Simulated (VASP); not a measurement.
# CaMg (P-6m2) in VASP: a series of runs, part 2 of 2

VASP 6.6.1. The steps go on from the part before.

### 4 Single point, r2SCAN

This run uses another cell than the first one, of 32.28 Å³/atom.

POSCAR reads:

```
CaMg
1.0
    3.6626506100      0.0000000000      0.0000000000
   -1.8313258017      3.1719482670      0.0000000000
    0.0000000000      0.0000000000     16.6690816533
Ca Mg
3 3
Direct
    0.0000000000      0.0000000000      0.0000000000
    0.6666666667      0.3333333333      0.8057740000
    0.6666666667      0.3333333333      0.1942260000
    0.0000000000      0.0000000000      0.6423770000
    0.6666666667      0.3333333333      0.5000000000
    0.0000000000      0.0000000000      0.3576230000
```

INCAR.step1 reads:

```
SYSTEM = CaMg
PREC     = Accurate       ! precision mode
ENCUT    = 520            ! plane-wave cutoff, eV
ISMEAR   = -1             ! smearing method
SIGMA    = 0.1            ! smearing width, eV
LREAL    = .False.        ! projectors in reciprocal space
LASPH    = .True.         ! aspherical terms in the spheres
NELM     = 80             ! most SCF steps
NBANDS   = 27             ! bands
GGA      = PE             ! functional
ALGO     = Normal         ! electronic algorithm
EDIFF    = 1E-4           ! SCF threshold, eV
LWAVE    = .True.         ! write WAVECAR
LCHARG   = .False.        ! write CHGCAR
```

INCAR.step2 reads:

```
SYSTEM = CaMg
PREC     = Accurate       ! precision mode
ENCUT    = 520            ! plane-wave cutoff, eV
EDIFF    = 1E-6           ! SCF threshold, eV
ISMEAR   = -1             ! smearing method
SIGMA    = 0.1            ! smearing width, eV
LREAL    = .False.        ! projectors in reciprocal space
LASPH    = .True.         ! aspherical terms in the spheres
NELM     = 80             ! most SCF steps
ALGO     = Normal         ! electronic algorithm
ISIF     = 2              ! what is computed and relaxed
LWAVE    = .False.        ! write WAVECAR
LCHARG   = .True.         ! write CHGCAR
METAGGA  = R2SCAN         ! meta-GGA
LMIXTAU  = .True.       
LELF     = .True.         ! ELF
LVHAR    = .True.       
NBANDS   = 27             ! bands
ISTART   = 1
```

KPOINTS reads:

```
Automatic mesh
0
Gamma
  7 7 2
  0 0 0
```

Potentials or basis: VASP PAW PBE potentials, release 64 (Ca_sv, Mg).

Launch:

```console
$ cat potpaw_PBE.64/Ca_sv/POTCAR potpaw_PBE.64/Mg/POTCAR > POTCAR
$ cp INCAR.step1 INCAR
$ mpirun -np 1 vasp_std > vasp.out
$ cp INCAR.step2 INCAR
$ mpirun -np 1 vasp_std > vasp.out
```

OUTCAR:

```text
SYSTEM = CaMg
   PREC = Accurate
   ENCUT = 520
   EDIFF = 1E-6
   ISMEAR = -1
   LREAL = .False.
   LASPH = .True.
   NELM = 80
   ISIF = 2
   METAGGA = R2SCAN
   ISTART = 1

 ion  position               nearest neighbor table
   1  0.000  0.000  0.000-
   2  0.667  0.333  0.806-
   3  0.667  0.333  0.194-
   4  0.000  0.000  0.642-   5 3.18   5 3.18   5 3.18
   5  0.667  0.333  0.500-   4 3.18   6 3.18   4 3.18   6 3.18   4 3.18   6 3.18
   6  0.000  0.000  0.358-   5 3.18   5 3.18   5 3.18

  LATTYP: Found a hexagonal cell.
 ALAT       =     3.6626506100
 C/A-ratio  =     4.5510979420

  Lattice vectors:

 A1 = (   3.6626506100,   0.0000000000,   0.0000000000)
 A2 = (  -1.8313258017,   3.1719482670,   0.0000000000)
 A3 = (   0.0000000000,   0.0000000000,  16.6690816533)

Analysis of symmetry for initial positions (statically):
=====================================================================
 Subroutine PRICEL returns:
 Original cell was already a primitive cell.

[... 168 lines left out ...]
 E-fermi :   2.1700     XC(G=0):  -8.5747

 val. band max:        2.1609263408   @ k =   0.4286   0.1429   0.0000
 cond. band min:       2.1902754549   @ k =   0.2857   0.2857   0.0000
 fundamental gap:      0.0293491141
 Fermi energy:         2.1700442769

 k-point     1 :       0.0000    0.0000    0.0000
  band No.  band energies     occupation
      1     -41.3295      2.00000
      2     -41.2354      2.00000
      3     -41.2350      2.00000
      4     -21.4613      2.00000
      5     -21.3593      2.00000
      6     -21.3592      2.00000
[... 469 lines left out ...]
     26       3.9157      0.00000
     27       4.1561      0.00000

------------------------ aborting loop because EDIFF is reached ----------------------------------------

  FORCE on cell =-STRESS in cart. coord.  units (eV):
  Direction    XX          YY          ZZ          XY          YZ          ZX
  --------------------------------------------------------------------------------------
  -------------------------------------------------------------------------------------
  Total        0.5826819      0.5826819      0.8183184     -0.0000001      0.0000000     -0.0000000
  in kB        4.8206864      4.8206857      6.7701707     -0.0000008      0.0000000     -0.0000000
  external PRESSURE =       5.4705143 kB  Pullay stress =       0.0000000 kB

 VOLUME and BASIS-vectors are now :
 -----------------------------------------------------------------------------
  energy-cutoff  :      520.00
  volume of cell :      193.66
      direct lattice vectors                 reciprocal lattice vectors
     3.662650610  0.000000000  0.000000000     0.273026315  0.157631870  0.000000000
    -1.831325802  3.171948267  0.000000000     0.000000000  0.315263654  0.000000000
     0.000000000  0.000000000 16.669081653     0.000000000  0.000000000  0.059991307

 POSITION                                       TOTAL-FORCE (eV/Angst)
 -----------------------------------------------------------------------------------
      0.00000      0.00000      0.00000        -0.000000      0.000000      0.000000
      1.83133      1.05732     13.43151        -0.000000     -0.000000      0.011255
      1.83133      1.05732      3.23757        -0.000000     -0.000000     -0.011255
      0.00000      0.00000     10.70783         0.000000     -0.000000     -0.059550
      1.83133      1.05732      8.33454        -0.000000     -0.000000      0.000000
      0.00000      0.00000      5.96125         0.000000     -0.000000      0.059550
 -----------------------------------------------------------------------------------
    total drift:                               -0.000005      0.000003      0.000000

  FREE ENERGIE OF THE ION-ELECTRON SYSTEM (eV)
  ---------------------------------------------------
  free  energy   TOTEN  =       -32.8882182477 eV

  energy  without entropy=      -32.7181306241  energy(sigma->0) =      -32.80317444
```

OUTCAR.step1:

```text
SYSTEM = CaMg
   PREC = Accurate
   ENCUT = 520
   ISMEAR = -1
   LREAL = .False.
   LASPH = .True.
   NELM = 80
[... 705 lines left out ...]
      0.00000      0.00000     10.70783         0.000000     -0.000000     -0.018092
      1.83133      1.05732      8.33454        -0.000000      0.000000      0.000000
      0.00000      0.00000      5.96125         0.000000     -0.000000      0.018092
 -----------------------------------------------------------------------------------
    total drift:                               -0.000001      0.000000      0.000000

  FREE ENERGIE OF THE ION-ELECTRON SYSTEM (eV)
  ---------------------------------------------------
  free  energy   TOTEN  =        -9.8668538056 eV

  energy  without entropy=       -9.6769999154  energy(sigma->0) =       -9.77192686
```

Wall time 4 min (1 thread of Intel Xeon 6975P-C (Granite Rapids), shared host); peak memory 0.37 GiB.

What came out:

```yaml
Free_energy: -32.8882 eV
Pressure: 0.5 GPa
Largest_force: 0.060 eV/Å
Band_gap_on_the_k_mesh: zero (bands 18 and 19 overlap by 0.67 eV)
```

Forces in eV/Å, atoms in the order of the input:
```
Ca   0.000  0.000  0.000
Ca   0.000  0.000  0.011
Ca   0.000  0.000 -0.011
Mg   0.000  0.000 -0.060
Mg   0.000  0.000  0.000
Mg   0.000  0.000  0.060
```

Levels at points of the mesh, in eV from the Fermi level:
| k point | band 16 | band 17 | band 18 | band 19 | band 20 | band 21 |
| --- | --- | --- | --- | --- | --- | --- |
| (0.00, 0.00, 0.00) | -2.97 | -2.86 | -0.65 | -0.35 | 1.46 | 1.95 |
| (0.00, 0.00, 0.50) | -3.80 | -1.86 | -1.65 | 0.51 | 0.89 | 2.17 |

Caveat: the PAW data sets were made with another functional, which shifts forces and pressure a little.

### 5 Single point, r2SCAN

This run uses another cell than the first one, of 32.93 Å³/atom.

POSCAR, as its differences from that of step 4:

```diff
@@ -2,5 +2,5 @@
 1.0
-    3.6626506100      0.0000000000      0.0000000000
-   -1.8313258017      3.1719482670      0.0000000000
-    0.0000000000      0.0000000000     16.6690816533
+    3.6873990000      0.0000000000      0.0000000000
+   -1.8437000000      3.1933810000      0.0000000000
+    0.0000000000      0.0000000000     16.7817140000
 Ca Mg
```

INCAR.step1 reads:

```
PREC = Accurate
ENCUT = 520
ISMEAR = -1
SIGMA = 0.1
LREAL = F
LASPH = T
NELM = 80
NBANDS = 27
GGA = PE
ALGO = Normal
EDIFF = 1E-4
LWAVE = T
LCHARG = F
```

INCAR.step2 reads:

```
PREC = Accurate
ENCUT = 520
EDIFF = 1E-7
ISMEAR = -1
SIGMA = 0.1
LREAL = F
LASPH = T
NELM = 80
ALGO = Normal
ISIF = 2
LWAVE = F
LCHARG = F
METAGGA = R2SCAN
LMIXTAU = T
NBANDS = 27
ISTART = 1
```

KPOINTS reads:

```
regular mesh
0
Gamma
  7 7 2
```

Launch:

```console
$ cat potpaw_PBE.64/Ca_sv/POTCAR potpaw_PBE.64/Mg/POTCAR > POTCAR
$ cp INCAR.step1 INCAR
$ mpirun -np 1 vasp_std > vasp.out
$ cp INCAR.step2 INCAR
$ mpirun -np 1 vasp_std > vasp.out
```

It took 4 min on 1 thread of Intel Xeon 6975P-C (Granite Rapids), shared host; peak memory 0.37 GiB.

It converged, with:

```
Free energy            : -32.8966 eV
Pressure               : 0.1 GPa
Largest force          : 0.056 eV/Å
Band gap on the k mesh : zero (bands 18 and 19 overlap by 0.67 eV)
```

Forces on the atoms (eV/Å):
```
Ca   0.000  0.000  0.000
Ca   0.000  0.000  0.000
Ca   0.000  0.000  0.000
Mg   0.000  0.000 -0.056
Mg   0.000  0.000  0.000
Mg   0.000  0.000  0.056
```

Levels at points of the mesh, in eV from the Fermi level:
| k point | band 15 | band 16 | band 17 | band 18 | band 19 | band 20 | band 21 | band 22 |
| --- | --- | --- | --- | --- | --- | --- | --- | --- |
| (0.00, 0.00, 0.00) | -4.25 | -2.96 | -2.84 | -0.65 | -0.35 | 1.45 | 1.93 | 2.88 |
| (0.00, 0.00, 0.50) | -3.86 | -3.77 | -1.85 | -1.65 | 0.50 | 0.88 | 2.16 | 2.88 |

Caveat: the PAW data sets were made with another functional, which shifts forces and pressure a little.

### 6 Single point, r2SCAN

This run uses another cell than the first one, of 33.59 Å³/atom.

POSCAR, as its differences from that of step 5:

```diff
@@ -2,5 +2,5 @@
 1.0
-    3.6873990000      0.0000000000      0.0000000000
-   -1.8437000000      3.1933810000      0.0000000000
-    0.0000000000      0.0000000000     16.7817140000
+    3.7118195726      0.0000000000      0.0000000000
+   -1.8559102896      3.2145298349      0.0000000000
+    0.0000000000      0.0000000000     16.8928544177
 Ca Mg
```

INCAR.step1 reads:

```
SYSTEM = CaMg
ALGO = Normal ; EDIFF = 1E-4
ENCUT = 520 ; GGA = PE
ISMEAR = -1 ; LASPH = .True.
LCHARG = .False. ; LREAL = .False.
LWAVE = .True. ; NBANDS = 27
NELM = 80 ; PREC = Accurate
SIGMA = 0.1
```

INCAR.step2 reads:

```
SYSTEM = CaMg
ALGO = Normal ; EDIFF = 1E-6
ENCUT = 520 ; ISIF = 2
ISMEAR = -1 ; ISTART = 1
LASPH = .True. ; LCHARG = .True.
LELF = .True. ; LMIXTAU = .True.
LREAL = .False. ; LVHAR = .True.
LWAVE = .False. ; METAGGA = R2SCAN
NBANDS = 27 ; NELM = 80
PREC = Accurate ; SIGMA = 0.1
```

KPOINTS reads:

```
k-points
0
Gamma
  7 7 2
  0 0 0
```

Potentials or basis: VASP PAW PBE potentials, release 64 (Ca_sv, Mg).

Launch:

```console
$ cat potpaw_PBE.64/Ca_sv/POTCAR potpaw_PBE.64/Mg/POTCAR > POTCAR
$ cp INCAR.step1 INCAR
$ mpirun -np 1 vasp_std > vasp.out
$ cp INCAR.step2 INCAR
$ mpirun -np 1 vasp_std > vasp.out
```

Run time: 4 min. Hardware: 1 thread of Intel Xeon 6975P-C (Granite Rapids), shared host; peak memory 0.37 GiB.

The run converged. Its results:

| Property | Result |
| --- | --- |
| Free energy | -32.8936 eV |
| Pressure | -0.4 GPa |
| Largest force | 0.053 eV/Å |
| Band gap on the k mesh | zero (bands 18 and 19 overlap by 0.68 eV) |

Forces on the atoms (eV/Å):
```
Ca   0.000  0.000  0.000
Ca   0.000  0.000 -0.011
Ca   0.000  0.000  0.011
Mg   0.000  0.000 -0.053
Mg   0.000  0.000  0.000
Mg   0.000  0.000  0.053
```

Levels at points of the mesh, in eV from the Fermi level:
```csv
k point,band 16,band 17,band 18,band 19,band 20,band 21
"(0.00, 0.00, 0.00)",-2.94,-2.82,-0.65,-0.36,1.44,1.92
"(0.00, 0.00, 0.50)",-3.74,-1.84,-1.65,0.50,0.87,2.14
```

Caveat: the PAW data sets were made with another functional, which shifts forces and pressure a little.

### 7 Overview

```tsv
cell	gap on the mesh (eV)	pressure (GPa)	largest force (eV/Å)
a = 3.612, b = 3.612, c = 16.439 Å, angles 90.0, 90.0, 120.0°, 6 atoms	none	1.6	0.07
a = 3.638, b = 3.638, c = 16.555 Å, angles 90.0, 90.0, 120.0°, 6 atoms	none	1.1	0.06
a = 3.663, b = 3.663, c = 16.669 Å, angles 90.0, 90.0, 120.0°, 6 atoms	none	0.5	0.06
a = 3.687, b = 3.687, c = 16.782 Å, angles 90.0, 90.0, 120.0°, 6 atoms	none	0.1	0.06
a = 3.712, b = 3.712, c = 16.893 Å, angles 90.0, 90.0, 120.0°, 6 atoms	none	-0.4	0.05
```

Alike in all rows: task single point; level r2SCAN; potentials or basis VASP PAW PBE potentials, release 64 (Ca_sv, Mg); no spin polarisation; k mesh 7 × 7 × 2; cutoff (eV) 520; smearing fermi-dirac 0.1 eV.

Caveats: the PAW data sets were made with another functional, which shifts forces and pressure a little.

Absolute energies hang on the potentials; compare differences alone.
